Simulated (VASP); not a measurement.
# Sn2O2F in VASP: single point with PBE+D3(BJ)

Aim: the single point of Sn2O2F with PBE+D3(BJ).

Program: VASP 6.6.1. These are calculated values, not measurements. Logs are shortened: lines on timing, memory, paths and dates and some standing lists are left out, and cuts for length are marked.

## 1. The cell of the first run

The cell holds a slab with vacuum, 5 atoms: a = 3.820 Å, b = 3.820 Å, c = 17.863 Å, α = 90.00°, β = 90.00°, γ = 90.00°.

## 2. Single point, PBE+D3(BJ), collinear spin

Input file INCAR:

```
SYSTEM = Sn2O2F
  PREC = Accurate
  ENCUT = 520
  EDIFF = 1E-6
  ISMEAR = 0
  SIGMA = 0.05
  LREAL = .FALSE.
  LASPH = .TRUE.
  NELM = 200
  ALGO = Normal
  ISIF = 2
  LWAVE = .FALSE.
  LCHARG = .FALSE.
  ISPIN = 2
  MAGMOM = 0 0 0 0 1
  LORBIT = 11
  LDIPOL = .TRUE.
  IDIPOL = 3
  DIPOL = 0.5 0.5 0.319
  GGA = PE
  IVDW = 12
  NBANDS = 36
  GGA_COMPAT = .FALSE.
  NELMDL = -8
```

Input file KPOINTS:

```
regular mesh
0
G
  7 7 1
  0 0 0
```

Input file POSCAR:

```
Sn2O2F
1.0
    3.8201631401      0.0000000000      0.0000000000
    0.0000000000      3.8201631401      0.0000000000
    0.0000000000      0.0000000000     17.8630412483
Sn O F
2 2 1
Direct
    0.7500000000      0.2500000000      0.2239260350
    0.2500000000      0.7500000000      0.3562126493
    0.2500000000      0.2500000000      0.2900693422
    0.7500000000      0.7500000000      0.2900693422
    0.3750000000      1.1250000000      0.4329735513
```

Potentials or basis: VASP PAW PBE potentials, release 64 (Sn_d, O, F).

On the command line:

```sh
$ cat potpaw_PBE.64/Sn_d/POTCAR potpaw_PBE.64/O/POTCAR potpaw_PBE.64/F/POTCAR > POTCAR
$ mpirun -np 1 vasp_std > vasp.out
```

OUTCAR:

```text
SYSTEM = Sn2O2F
   PREC = Accurate
   ENCUT = 520
   EDIFF = 1E-6
   ISMEAR = 0
   LREAL = .FALSE.
   LASPH = .TRUE.
   NELM = 200
   ISIF = 2
   ISPIN = 2
   LORBIT = 11
   GGA = PE
   IVDW = 12
   NELMDL = -8
 IVDW          = 12

 ion  position               nearest neighbor table
   1  0.750  0.250  0.224-   3 2.25   4 2.25   4 2.25   3 2.25   2 3.59   2 3.59   2 3.59   2 3.59

   2  0.250  0.750  0.356-   5 2.04   4 2.25   3 2.25   3 2.25   4 2.25   5 2.79   1 3.59   1 3.59
                             1 3.59   1 3.59
   3  0.250  0.250  0.290-   2 2.25   2 2.25   1 2.25   1 2.25
   4  0.750  0.750  0.290-   2 2.25   2 2.25   1 2.25   1 2.25
   5  0.375  0.125  0.433-   2 2.04   2 2.79

  LATTYP: Found a simple tetragonal cell.
 ALAT       =     3.8201631401
 C/A-ratio  =     4.6759891118

  Lattice vectors:

 A1 = (   3.8201631401,   0.0000000000,   0.0000000000)
 A2 = (   0.0000000000,   3.8201631401,   0.0000000000)
 A3 = (   0.0000000000,   0.0000000000,  17.8630412483)

Analysis of symmetry for initial positions (statically):
=====================================================================
 Subroutine PRICEL returns:
 Original cell was already a primitive cell.

 Routine SETGRP: Setting up the symmetry group for a
 simple tetragonal supercell.

 Subroutine GETGRP returns: Found  1 space group operations
 (whereof  1 operations were pure point group operations)
 out of a pool of 16 trial point group operations.

The static configuration has the point symmetry C_1 .

Analysis of symmetry for dynamics (positions and initial velocities):
=====================================================================
 Subroutine PRICEL returns:
 Original cell was already a primitive cell.

 Routine SETGRP: Setting up the symmetry group for a
 simple tetragonal supercell.

 Subroutine GETGRP returns: Found  1 space group operations
 (whereof  1 operations were pure point group operations)
 out of a pool of 16 trial point group operations.

The dynamic configuration has the point symmetry C_1 .

Analysis of structural, dynamic, and magnetic symmetry:
=====================================================================
 Subroutine PRICEL returns:
 Original cell was already a primitive cell.

 Routine SETGRP: Setting up the symmetry group for a
 simple tetragonal supercell.

 Subroutine GETGRP returns: Found  1 space group operations
 (whereof  1 operations were pure point group operations)
 out of a pool of 16 trial point group operations.

The overall configuration has the point symmetry C_1 .

 Subroutine INISYM returns: Found  1 space group operations
 (whereof  1 operations are pure point group operations),
 and found     1 'primitive' translations

----------------------------------------------------------------------------------------

                                     Primitive cell

  volume of cell :     260.6869

  direct lattice vectors                    reciprocal lattice vectors
     3.820163140  0.000000000  0.000000000     0.261768925  0.000000000  0.000000000
     0.000000000  3.820163140  0.000000000     0.000000000  0.261768925  0.000000000
     0.000000000  0.000000000 17.863041248     0.000000000  0.000000000  0.055981509

  length of vectors
     3.820163140  3.820163140 17.863041248     0.261768925  0.261768925  0.055981509

  position of ions in fractional coordinates (direct lattice)
     0.750000000  0.250000000  0.223926035
     0.250000000  0.750000000  0.356212649
     0.250000000  0.250000000  0.290069342
     0.750000000  0.750000000  0.290069342
     0.375000000  0.125000000  0.432973551

  ion indices of the primitive-cell ions
   primitive index   ion index
                 1           1
                 2           2
                 3           3
                 4           4
                 5           5

----------------------------------------------------------------------------------------

 KPOINTS: regular mesh

Automatic generation of k-mesh.
 Grid dimensions read from file:
 generate k-points for:    7    7    1

 Generating k-lattice:

  Cartesian coordinates                     Fractional coordinates (reciprocal lattice)
     0.037395561  0.000000000  0.000000000     0.142857143  0.000000000  0.000000000
     0.000000000  0.037395561  0.000000000     0.000000000  0.142857143  0.000000000
     0.000000000  0.000000000  0.055981509     0.000000000  0.000000000  1.000000000

  Length of vectors
     0.037395561  0.037395561  0.055981509

  Shift w.r.t. Gamma in fractional coordinates (k-lattice)
     0.000000000  0.000000000  0.000000000

 Subroutine IBZKPT returns following result:
 ===========================================

 Found     25 irreducible k-points:

 Following reciprocal coordinates:
            Coordinates               Weight
  0.000000  0.000000  0.000000      1.000000
  0.142857  0.000000  0.000000      2.000000
  0.000000  0.142857  0.000000      2.000000
  0.285714  0.000000  0.000000      2.000000
  0.000000  0.285714  0.000000      2.000000
  0.428571  0.000000  0.000000      2.000000
[... 16 lines left out ...]
  0.285714  0.428571  0.000000      2.000000
  0.428571  0.428571  0.000000      2.000000
   k-points           NKPTS =     25   k-points in BZ     NKDIM =     25   number of bands    NBANDS=     36
   number of dos      NEDOS =    301   number of ions     NIONS =      5
   total plane-waves  NPLWV = 109760
   dimension x,y,z NGX =    28 NGY =   28 NGZ =  140
   dimension x,y,z NGXF=    56 NGYF=   56 NGZF=  280
   ions per type =               2   2   1
   NGX,Y,Z   is equivalent  to a cutoff of  12.19, 12.19, 13.03 a.u.
   NGXF,Y,Z  is equivalent  to a cutoff of  24.37, 24.37, 26.06 a.u.
 SYSTEM =  Sn2O2F
   PREC   = accura    normal or accurate (medium, high low for compatibility)
   ISTART =      0    job   : 0-new  1-cont  2-samecut
   ICHARG =      2    charge: 1-file 2-atom 10-const
   ISPIN  =      2    spin polarized calculation?
   LNONCOLLINEAR =      F non collinear calculations
   LSORBIT =      F    spin-orbit coupling
   LASPH  =      T    aspherical Exc in radial PAW
   ENCUT  =  520.0 eV  38.22 Ry    6.18 a.u.   7.10  7.10 33.21*2*pi/ulx,y,z
   NELM   =    200;   NELMIN=  2; NELMDL= -8     # of ELM steps
   EDIFF  = 0.1E-05   stopping-criterion for ELM
   LREAL  =      F    real-space projection
   EDIFFG = 0.1E-04   stopping-criterion for IOM
   NSW    =      0    number of steps for IOM
   IBRION =     -1    ionic relax: 0-MD 1-quasi-New 2-CG
   NFREE  =      0    steps in history (QN), initial steepest desc. (CG)
   ISIF   =      2    stress and relaxation
   ISYM   =      2    0-nonsym 1-usesym 2-fastsym
   POTIM  = 0.5000    time-step for ionic-motion
   TEBEG  =    0.0;   TEEND  =   0.0 temperature during run
   PSTRESS=    0.0 pullay stress
   NELECT =      47.0000    total number of electrons
   NUPDOWN=      -1.0000    fix difference up-down
   EMIN   =  10.00;   EMAX   =-10.00  energy-range for DOS
   EFERMI =   0.00;   METHOD = LEGACY
   ISMEAR =     0;   SIGMA  =   0.05  broadening in eV -4-tet -1-fermi 0-gaus
   EFERMI_NEDOS =   21; number of points for ismear=-14 and -15
   IALGO  =     38    algorithm
   IMIX   =      4    mixing-type and parameters
     AMIX     =   0.40;   BMIX     =  1.00
     AMIX_MAG =   1.60;   BMIX_MAG =  1.00
  volume/ion in A,a.u.               =      52.14       351.84
  Fermi-wavevector in a.u.,A,eV,Ry     =   0.924842  1.747699 11.637517  0.855333
  Thomas-Fermi vector in A             =   2.050632
   LORBIT       =     11    0 simple, 1 ext, 2 COOP (PROOUT), +10 PAW based schemes
   GGA     = PE    functional components
   LHFCALC =     F    Hartree Fock is set to
   AEXX    =    0.0000 exact exchange contribution
   IVDW    =    12    specifies the selected vdW correction
   LEPSILON=     F    determine dielectric tensor
   LRPA    =     F    only Hartree local field effects (RPA)
 spin polarized calculation
 Gauss-broadening in eV      SIGMA  =   0.05
  energy-cutoff  :      520.00
  volume of cell :      260.69
 maximum number of plane-waves:      7046
   NGX = 15   NGY = 15   NGZ = 67

 number of electron      46.9999984 magnetization       0.3172315

 dipolmoment           0.000000      0.000000      0.179115 electrons x Angstroem

 Free energy of the ion-electron system (eV)
  ---------------------------------------------------
  ext. energy  EPLUGINS =         0.00000000
  ---------------------------------------------------
  free energy    TOTEN  =       -26.28977024 eV

  energy without entropy =      -26.28712230  energy(sigma->0) =      -26.28844627

 E-fermi :  -1.7613     XC(G=0):  -3.8011

 val. band max:       -1.7975436401   @ k =   0.4286   0.0000   0.0000
 cond. band min:      -1.7588499663   @ k =   0.4286   0.2857   0.0000
 fundamental gap:      0.0386936738
 Fermi energy:        -1.7613205393

 spin component 1

 k-point     1 :       0.0000    0.0000    0.0000
  band No.  band energies     occupation
      1     -25.0728      1.00000
      2     -23.7215      1.00000
      3     -23.5135      1.00000
      4     -23.4727      1.00000
      5     -23.4158      1.00000
      6     -23.3378      1.00000
[... 27 lines left out ...]
     34       6.0572      0.00000
     35       6.6406      0.00000

 k-point     2 :       0.1429    0.0000    0.0000
  band No.  band energies     occupation
      1     -25.0714      1.00000
      2     -23.7186      1.00000
      3     -23.5276      1.00000
      4     -23.4721      1.00000
      5     -23.4169      1.00000
      6     -23.3285      1.00000
[... 27 lines left out ...]
     34       6.1865      0.00000
     35       7.2256      0.00000
[... 796 lines left out ...]
     34       6.5942      0.00000
     35       7.1163      0.00000

 k-point    24 :       0.4286    0.4286    0.0000
  band No.  band energies     occupation
      1     -25.0781      1.00000
      2     -23.7501      1.00000
      3     -23.5930      1.00000
      4     -23.4445      1.00000
      5     -23.4016      1.00000
      6     -23.3382      1.00000
[... 27 lines left out ...]
     34       6.9631      0.00000
     35       7.3692      0.00000

 [... further k-points ...]

 spin component 2

 k-point     1 :       0.0000    0.0000    0.0000
  band No.  band energies     occupation
      1     -24.9892      1.00000
      2     -23.6889      1.00000
      3     -23.4720      1.00000
      4     -23.4353      1.00000
      5     -23.3784      1.00000
      6     -23.3250      1.00000
[... 27 lines left out ...]
     34       6.1265      0.00000
     35       6.6612      0.00000

 k-point     2 :       0.1429    0.0000    0.0000
  band No.  band energies     occupation
      1     -24.9878      1.00000
      2     -23.6856      1.00000
      3     -23.4864      1.00000
      4     -23.4341      1.00000
      5     -23.3796      1.00000
      6     -23.3162      1.00000
[... 27 lines left out ...]
     34       6.2151      0.00000
     35       7.2455      0.00000
[... 796 lines left out ...]
     34       6.6008      0.00000
     35       7.1465      0.00000

 k-point    24 :       0.4286    0.4286    0.0000
  band No.  band energies     occupation
      1     -24.9950      1.00000
      2     -23.7145      1.00000
      3     -23.5571      1.00000
      4     -23.4092      1.00000
      5     -23.3670      1.00000
      6     -23.3146      1.00000
[... 27 lines left out ...]
     34       6.9755      0.00000
     35       7.3791      0.00000

 [... further k-points ...]

 [bands above 35 left out]

------------------------ aborting loop because EDIFF is reached ----------------------------------------

 vacuum level on the upper side and lower side of the slab       (xc-potential included)         1.079        -1.078

 Edisp (eV)   -0.62440

 E8    (eV) :    -0.2726

  FORCE on cell =-STRESS in cart. coord.  units (eV):
  Direction    XX          YY          ZZ          XY          YZ          ZX
  --------------------------------------------------------------------------------------
  -------------------------------------------------------------------------------------
  Total       0.27574    -0.05542    -0.01406     0.10568     0.94873     0.47070
  in kB       1.69472    -0.34062    -0.08639     0.64949     5.83086     2.89294
  external pressure =        0.42 kB  Pullay stress =        0.00 kB

 VOLUME and BASIS-vectors are now :
 -----------------------------------------------------------------------------
  energy-cutoff  :      520.00
  volume of cell :      260.69
      direct lattice vectors                 reciprocal lattice vectors
     3.820163140  0.000000000  0.000000000     0.261768925  0.000000000  0.000000000
     0.000000000  3.820163140  0.000000000     0.000000000  0.261768925  0.000000000
     0.000000000  0.000000000 17.863041248     0.000000000  0.000000000  0.055981509

 POSITION                                       TOTAL-FORCE (eV/Angst)
 -----------------------------------------------------------------------------------
      2.86512      0.95504      4.00000         0.014772      0.009921     -0.005073
      0.95504      2.86512      6.36304         0.231883     -0.187339     -0.127506
      0.95504      0.95504      5.18152        -0.112743     -0.371974     -0.385227
      2.86512      2.86512      5.18152        -0.217871      0.086617      0.426200
      1.43256      0.47752      7.73422         0.083959      0.462774      0.091607
 -----------------------------------------------------------------------------------
    total drift:                                0.000011      0.000049      0.000467

  FREE ENERGIE OF THE ION-ELECTRON SYSTEM (eV)
  ---------------------------------------------------
  free  energy   TOTEN  =       -26.9141679327 eV

  energy  without entropy=      -26.9115199907  energy(sigma->0) =      -26.91284396

 vacuum level on the upper side and lower side of the slab         4.620         2.400

 total charge

# of ion       s       p       d       tot
------------------------------------------
    1        1.278   0.766  10.055  12.098
    2        1.138   0.751  10.133  12.023
    3        1.582   3.418   0.000   5.000
    4        1.581   3.419   0.000   5.000
    5        1.752   4.281   0.000   6.033
--------------------------------------------------
tot          7.331  12.635  20.188  40.154

 magnetization (x)

# of ion       s       p       d       tot
------------------------------------------
    1        0.003   0.002   0.001   0.006
    2        0.086   0.023   0.004   0.112
    3        0.002   0.041   0.000   0.043
    4        0.002   0.042   0.000   0.044
    5        0.002   0.047   0.000   0.049
--------------------------------------------------
tot          0.095   0.156   0.004   0.254
```

It took 11 min on 1 thread of Intel Xeon 8259CL, shared host; peak memory 0.61 GiB.

What came out:

```yaml
Free_energy: -26.9142 eV
Largest_force: 0.547 eV/Å
Net_moment: 0.32 μB per cell
Site_moments: Sn +0.01, +0.11; O +0.04; F +0.05 μB
Valence_electrons_inside_the_program's_atomic_spheres: Sn 12.10, 12.02; O 5.00; F 6.03
Dispersion_energy_per_atom: -0.125 eV
```

Forces on the atoms (eV/Å):
```
Sn   0.015  0.010 -0.005
Sn   0.232 -0.187 -0.128
O   -0.113 -0.372 -0.385
O   -0.218  0.087  0.426
F    0.084  0.463  0.092
```

Caveat: a moment this small can come from the mesh or the smearing; spin-orbit coupling is left out, which moves the levels of the heavy elements.
